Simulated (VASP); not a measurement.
# LiHPd (P4/mmm) in VASP: a series of runs, part 2 of 2

VASP 6.6.1. The steps go on from the part before.

## Step 3: Single point, r2SCAN

POSCAR reads:

```
LiHPd
1.0
    2.7794667000      0.0000000000      0.0000000000
    0.0000000000      2.7794667000      0.0000000000
    0.0000000000      0.0000000000      3.9043154300
Li H Pd
1 1 1
Direct
    0.5000000000      0.5000000000      0.5000000000
    0.5000000000      0.5000000000      0.0000000000
    0.0000000000      0.0000000000      0.0000000000
```

INCAR.step1 reads:

```
ALGO     = Normal         # electronic algorithm
EDIFF    = 1E-4           # SCF threshold, eV
ENCUT    = 520            # plane-wave cutoff, eV
GGA      = PE             # functional
ISMEAR   = 0              # smearing method
LASPH    = True           # aspherical terms in the spheres
LCHARG   = False          # write CHGCAR
LREAL    = False          # projectors in reciprocal space
LWAVE    = True           # write WAVECAR
NBANDS   = 14             # bands
NELM     = 100            # most SCF steps
PREC     = Accurate       # precision mode
SIGMA    = 0.1            # smearing width, eV
```

INCAR.step2 reads:

```
ALGO     = Normal         # electronic algorithm
EDIFF    = 1E-6           # SCF threshold, eV
ENCUT    = 520            # plane-wave cutoff, eV
ISIF     = 2              # what is computed and relaxed
ISMEAR   = 0              # smearing method
ISTART   = 1            
LASPH    = True           # aspherical terms in the spheres
LCHARG   = False          # write CHGCAR
LMIXTAU  = True         
LREAL    = False          # projectors in reciprocal space
LWAVE    = False          # write WAVECAR
METAGGA  = R2SCAN         # meta-GGA
NBANDS   = 14             # bands
NELM     = 100            # most SCF steps
PREC     = Accurate       # precision mode
SIGMA    = 0.1            # smearing width, eV
```

KPOINTS reads:

```
k-points
0
Gamma
  6 6 4
```

Potentials or basis: VASP PAW PBE potentials, release 64 (Li_sv, H, Pd).

The run is started by

```bash
> cat potpaw_PBE.64/Li_sv/POTCAR potpaw_PBE.64/H/POTCAR potpaw_PBE.64/Pd/POTCAR > POTCAR
> cp INCAR.step1 INCAR
> mpirun -np 1 vasp_std > vasp.out
> cp INCAR.step2 INCAR
> mpirun -np 1 vasp_std > vasp.out
```

OUTCAR:

```text
EDIFF = 1E-6
   ENCUT = 520
   ISIF = 2
   ISMEAR = 0
   ISTART = 1
   LASPH = True
   LREAL = False
   METAGGA = R2SCAN
   NELM = 100
   PREC = Accurate

 ion  position               nearest neighbor table
   1  0.500  0.500  0.500-   3 2.77   3 2.77   3 2.77   3 2.77   3 2.77   3 2.77   3 2.77   3 2.77

   2  0.500  0.500  0.000-   3 1.97   3 1.97   3 1.97   3 1.97
   3  0.000  0.000  0.000-   2 1.97   2 1.97   2 1.97   2 1.97   1 2.77   1 2.77   1 2.77   1 2.77
                             1 2.77   1 2.77   1 2.77   1 2.77

  LATTYP: Found a simple tetragonal cell.
 ALAT       =     2.7794667000
 C/A-ratio  =     1.4046994807

  Lattice vectors:

 A1 = (   2.7794667000,   0.0000000000,   0.0000000000)
 A2 = (   0.0000000000,   2.7794667000,   0.0000000000)
 A3 = (   0.0000000000,   0.0000000000,   3.9043154300)

Analysis of symmetry for initial positions (statically):
=====================================================================
 Subroutine PRICEL returns:
 Original cell was already a primitive cell.

 Routine SETGRP: Setting up the symmetry group for a
 simple tetragonal supercell.

[... 187 lines left out ...]
      9      12.0496      0.00000
     10      17.2976      0.00000
     11      17.2976      0.00000
     12      21.8516      0.00000
     13      22.2694      0.00000
     14      26.2191      0.00000
[... 377 lines left out ...]
      1     -41.2526      2.00000
      2       0.4376      2.00000
      3       1.4433      2.00000
      4       1.6101      2.00000
      5       3.1674      2.00000
      6       4.1657      2.00000
      7       4.2309      2.00000
      8       6.2974      2.00000
      9       9.7179      0.00000
     10      13.6561      0.00000
     11      18.2232      0.00000
     12      22.3569      0.00000
     13      23.4631      0.00000
     14      25.1141      0.00000

 [... further k-points ...]

------------------------ aborting loop because EDIFF is reached ----------------------------------------

  FORCE on cell =-STRESS in cart. coord.  units (eV):
  Direction    XX          YY          ZZ          XY          YZ          ZX
  --------------------------------------------------------------------------------------
  -------------------------------------------------------------------------------------
  Total       -0.2522593     -0.2522593      0.0611236      0.0000000      0.0000000      0.0000000
  in kB      -13.3995405    -13.3995405      3.2467732      0.0000000      0.0000000      0.0000000
  external PRESSURE =      -7.8507693 kB  Pullay stress =       0.0000000 kB

 VOLUME and BASIS-vectors are now :
 -----------------------------------------------------------------------------
  energy-cutoff  :      520.00
  volume of cell :       30.16
      direct lattice vectors                 reciprocal lattice vectors
     2.779466700  0.000000000  0.000000000     0.359781249  0.000000000  0.000000000
     0.000000000  2.779466700  0.000000000     0.000000000  0.359781249  0.000000000
     0.000000000  0.000000000  3.904315430     0.000000000  0.000000000  0.256126847

 POSITION                                       TOTAL-FORCE (eV/Angst)
 -----------------------------------------------------------------------------------
      1.38973      1.38973      1.95216         0.000000      0.000000      0.000000
      1.38973      1.38973      0.00000         0.000000      0.000000      0.000000
      0.00000      0.00000      0.00000         0.000000      0.000000      0.000000
 -----------------------------------------------------------------------------------
    total drift:                                0.000000      0.000000      0.000000

  FREE ENERGIE OF THE ION-ELECTRON SYSTEM (eV)
  ---------------------------------------------------
  free  energy   TOTEN  =       -30.0521032547 eV

  energy  without entropy=      -30.0495465797  energy(sigma->0) =      -30.05082492
```

OUTCAR.step1:

```text
EDIFF = 1E-4
   ENCUT = 520
   GGA = PE
   ISMEAR = 0
[... 638 lines left out ...]
      1.38973      1.38973      1.95216         0.000000      0.000000      0.000000
      1.38973      1.38973      0.00000         0.000000      0.000000      0.000000
      0.00000      0.00000      0.00000         0.000000      0.000000      0.000000
 -----------------------------------------------------------------------------------
    total drift:                                0.000000      0.000000      0.000000

  FREE ENERGIE OF THE ION-ELECTRON SYSTEM (eV)
  ---------------------------------------------------
  free  energy   TOTEN  =       -11.7490785006 eV

  energy  without entropy=      -11.7467216566  energy(sigma->0) =      -11.74790008
```

Run time: 60 s. Hardware: 1 thread of AMD EPYC 7R43 (Zen 3), shared host; peak memory 0.13 GiB.

What came out:

```yaml
Free_energy: -30.0521 eV
Band_gap_on_the_k_mesh: none (metal or under the smearing width)
```

Levels at points of the mesh, in eV from the Fermi level:
```tsv
k point	band 5	band 6	band 7	band 8	band 9	band 10
(0.00, 0.00, 0.00)	-2.70	-2.70	-2.25	1.09	5.23	10.48
(0.50, 0.00, 0.00)	-4.35	-3.68	-2.51	0.63	6.50	7.65
(0.50, 0.50, 0.00)	-3.34	-1.15	1.29	1.29	4.18	6.11
(0.00, 0.00, 0.50)	-2.93	-2.84	-2.84	-2.24	10.18	13.02
(0.50, 0.00, 0.50)	-3.65	-2.66	-2.59	-0.52	2.90	6.84
(0.50, 0.50, 0.50)	-2.53	-1.15	3.97	4.05	4.05	5.55
```

Caveat: the k mesh is coarse (spacing up to 0.40 Å⁻¹), so the values aren't converged; the cutoff is under 1.25 times the usual one of these potentials, so pressure, stress and relaxed cells hold a basis-set (Pulay) error; the PAW data sets were made with another functional, which shifts forces and pressure a little.

## Step 4: Single point, r2SCAN

POSCAR is that of step 3.

INCAR.step1 reads:

```
SYSTEM = LiHPd
PREC = Accurate ; ENCUT = 520
ISMEAR = 0 ; SIGMA = 0.1
LREAL = .False. ; LASPH = .True.
NELM = 60 ; NBANDS = 14
GGA = PE ; ALGO = Normal
EDIFF = 1E-4 ; LWAVE = .True.
LCHARG = .False.
```

INCAR.step2 reads:

```
SYSTEM = LiHPd
PREC = Accurate ; ENCUT = 520
EDIFF = 1E-6 ; ISMEAR = 0
SIGMA = 0.1 ; LREAL = .False.
LASPH = .True. ; NELM = 60
ALGO = Normal ; ISIF = 2
LWAVE = .False. ; LCHARG = .True.
METAGGA = R2SCAN ; LMIXTAU = .True.
LELF = .True. ; LVHAR = .True.
NBANDS = 14 ; ISTART = 1
```

KPOINTS reads:

```
Automatic mesh
0
Gamma
  6 6 6
  0 0 0
```

Potentials or basis: VASP PAW PBE potentials, release 64 (Li_sv, H, Pd).

The run is started by

```bash
> cat potpaw_PBE.64/Li_sv/POTCAR potpaw_PBE.64/H/POTCAR potpaw_PBE.64/Pd/POTCAR > POTCAR
> cp INCAR.step1 INCAR
> mpirun -np 1 vasp_std > vasp.out
> cp INCAR.step2 INCAR
> mpirun -np 1 vasp_std > vasp.out
```

OUTCAR:

```text
SYSTEM = LiHPd
   PREC = Accurate
   ENCUT = 520
   EDIFF = 1E-6
   ISMEAR = 0
   LREAL = .False.
   LASPH = .True.
   NELM = 60
   ISIF = 2
   METAGGA = R2SCAN
   ISTART = 1

 ion  position               nearest neighbor table
   1  0.500  0.500  0.500-   3 2.77   3 2.77   3 2.77   3 2.77   3 2.77   3 2.77   3 2.77   3 2.77

   2  0.500  0.500  0.000-   3 1.97   3 1.97   3 1.97   3 1.97
   3  0.000  0.000  0.000-   2 1.97   2 1.97   2 1.97   2 1.97   1 2.77   1 2.77   1 2.77   1 2.77
                             1 2.77   1 2.77   1 2.77   1 2.77

  LATTYP: Found a simple tetragonal cell.
 ALAT       =     2.7794667000
 C/A-ratio  =     1.4046994807

  Lattice vectors:

 A1 = (   2.7794667000,   0.0000000000,   0.0000000000)
 A2 = (   0.0000000000,   2.7794667000,   0.0000000000)
 A3 = (   0.0000000000,   0.0000000000,   3.9043154300)

Analysis of symmetry for initial positions (statically):
=====================================================================
 Subroutine PRICEL returns:
 Original cell was already a primitive cell.

 Routine SETGRP: Setting up the symmetry group for a
 simple tetragonal supercell.

[... 187 lines left out ...]
      9      12.0546      0.00000
     10      17.2968      0.00000
     11      17.2968      0.00000
     12      21.8518      0.00000
     13      22.2752      0.00000
     14      26.2131      0.00000
[... 377 lines left out ...]
      1     -41.2485      2.00000
      2       0.4437      2.00000
      3       1.4018      2.00000
      4       1.6897      2.00000
      5       3.1576      2.00000
      6       3.5010      2.00000
      7       4.2608      2.00000
      8       6.8845      0.16107
      9      10.4395      0.00000
     10      13.5537      0.00000
     11      17.4892      0.00000
     12      22.4654      0.00000
     13      22.8889      0.00000
     14      24.2265      0.00000

 [... further k-points ...]

------------------------ aborting loop because EDIFF is reached ----------------------------------------

  FORCE on cell =-STRESS in cart. coord.  units (eV):
  Direction    XX          YY          ZZ          XY          YZ          ZX
  --------------------------------------------------------------------------------------
  -------------------------------------------------------------------------------------
  Total       -0.3083920     -0.3083920      0.2724134      0.0000000      0.0000000      0.0000000
  in kB      -16.3812046    -16.3812046     14.4700915      0.0000000      0.0000000      0.0000000
  external PRESSURE =      -6.0974392 kB  Pullay stress =       0.0000000 kB

 VOLUME and BASIS-vectors are now :
 -----------------------------------------------------------------------------
  energy-cutoff  :      520.00
  volume of cell :       30.16
      direct lattice vectors                 reciprocal lattice vectors
     2.779466700  0.000000000  0.000000000     0.359781249  0.000000000  0.000000000
     0.000000000  2.779466700  0.000000000     0.000000000  0.359781249  0.000000000
     0.000000000  0.000000000  3.904315430     0.000000000  0.000000000  0.256126847

 POSITION                                       TOTAL-FORCE (eV/Angst)
 -----------------------------------------------------------------------------------
      1.38973      1.38973      1.95216         0.000000      0.000000      0.000000
      1.38973      1.38973      0.00000         0.000000      0.000000      0.000000
      0.00000      0.00000      0.00000         0.000000      0.000000      0.000000
 -----------------------------------------------------------------------------------
    total drift:                                0.000000      0.000000      0.000000

  FREE ENERGIE OF THE ION-ELECTRON SYSTEM (eV)
  ---------------------------------------------------
  free  energy   TOTEN  =       -30.0435173762 eV

  energy  without entropy=      -30.0392874511  energy(sigma->0) =      -30.04140241
```

OUTCAR.step1:

```text
SYSTEM = LiHPd
   PREC = Accurate
   ENCUT = 520
   ISMEAR = 0
   LREAL = .False.
   LASPH = .True.
[... 637 lines left out ...]
      1.38973      1.38973      1.95216         0.000000      0.000000      0.000000
      1.38973      1.38973      0.00000         0.000000      0.000000      0.000000
      0.00000      0.00000      0.00000         0.000000      0.000000      0.000000
 -----------------------------------------------------------------------------------
    total drift:                                0.000000      0.000000      0.000000

  FREE ENERGIE OF THE ION-ELECTRON SYSTEM (eV)
  ---------------------------------------------------
  free  energy   TOTEN  =       -11.7407438712 eV

  energy  without entropy=      -11.7366686303  energy(sigma->0) =      -11.73870625
```

It took 80 s on 1 thread of AMD EPYC 7R43 (Zen 3), shared host; peak memory 0.13 GiB.

What came out:

```yaml
Free_energy: -30.0435 eV
Band_gap_on_the_k_mesh: none (metal or under the smearing width)
```

Caveat: the k mesh is coarse (spacing up to 0.38 Å⁻¹), so the values aren't converged; the cutoff is under 1.25 times the usual one of these potentials, so pressure, stress and relaxed cells hold a basis-set (Pulay) error; the PAW data sets were made with another functional, which shifts forces and pressure a little.

## Step 5: Single point, r2SCAN

POSCAR is that of step 4.

INCAR.step1 reads:

```
SYSTEM = LiHPd
PREC = Accurate
ENCUT = 520
ISMEAR = 0
SIGMA = 0.1
LREAL = .False.
LASPH = .True.
NELM = 100
NBANDS = 14
GGA = PE
ALGO = Normal
EDIFF = 1E-4
LWAVE = .True.
LCHARG = .False.
```

INCAR.step2 reads:

```
SYSTEM = LiHPd
PREC = Accurate
ENCUT = 520
EDIFF = 1E-6
ISMEAR = 0
SIGMA = 0.1
LREAL = .False.
LASPH = .True.
NELM = 100
ALGO = Normal
ISIF = 2
LWAVE = .False.
LCHARG = .False.
METAGGA = R2SCAN
LMIXTAU = .True.
NBANDS = 14
ISTART = 1
```

KPOINTS reads:

```
regular mesh
0
Gamma
  8 8 6
  0 0 0
```

The run is started by

```bash
> cat potpaw_PBE.64/Li_sv/POTCAR potpaw_PBE.64/H/POTCAR potpaw_PBE.64/Pd/POTCAR > POTCAR
> cp INCAR.step1 INCAR
> mpirun -np 1 vasp_std > vasp.out
> cp INCAR.step2 INCAR
> mpirun -np 1 vasp_std > vasp.out
```

It took 1.8 min on 1 thread of AMD EPYC 7R43 (Zen 3), shared host; peak memory 0.13 GiB.

It converged, with:

- Free energy: -30.0262 eV
- Band gap on the k mesh: none (metal or under the smearing width)

Levels at points of the mesh, in eV from the Fermi level:
| k point | band 3 | band 4 | band 5 | band 6 | band 7 | band 8 | band 9 | band 10 | band 11 | band 12 |
| --- | --- | --- | --- | --- | --- | --- | --- | --- | --- | --- |
| (0.00, 0.00, 0.00) | -4.98 | -4.52 | -2.14 | -2.14 | -1.65 | 1.61 | 5.78 | 11.00 | 11.00 | 15.59 |
| (0.50, 0.00, 0.00) | -5.02 | -4.36 | -3.82 | -3.08 | -1.94 | 1.20 | 7.02 | 8.16 | 9.30 | 11.65 |
| (0.50, 0.50, 0.00) | -3.63 | -3.63 | -2.81 | -0.55 | 1.82 | 1.82 | 4.78 | 6.64 | 8.55 | 11.43 |
| (0.00, 0.00, 0.50) | -4.94 | -2.59 | -2.42 | -2.28 | -2.28 | -1.64 | 10.75 | 13.55 | 14.13 | 14.13 |
| (0.50, 0.00, 0.50) | -4.79 | -4.66 | -3.06 | -2.11 | -2.03 | -0.02 | 3.46 | 7.35 | 11.95 | 16.02 |
| (0.50, 0.50, 0.50) | -4.17 | -4.17 | -1.99 | -0.54 | 4.56 | 4.61 | 4.61 | 6.05 | 7.00 | 7.00 |

Caveat: the cutoff is under 1.25 times the usual one of these potentials, so pressure, stress and relaxed cells hold a basis-set (Pulay) error; the PAW data sets were made with another functional, which shifts forces and pressure a little.

## Step 6: Summary

```csv
k mesh,mesh quality,gap on the mesh (eV)
4 × 4 × 4,coarse,none
6 × 6 × 4,coarse,none
6 × 6 × 6,coarse,none
8 × 8 × 6,not flagged,none
```

Alike in all rows: task single point; level r2SCAN; potentials or basis VASP PAW PBE potentials, release 64 (Li_sv, H, Pd); no spin polarisation; cell as given; cutoff (eV) 520; smearing gaussian 0.1 eV.

Caveats: some runs use coarse meshes; the cutoff is under 1.25 times the usual one of these potentials, so pressure, stress and relaxed cells hold a basis-set (Pulay) error; the PAW data sets were made with another functional, which shifts forces and pressure a little.

Absolute energies hang on the potentials; compare differences alone.
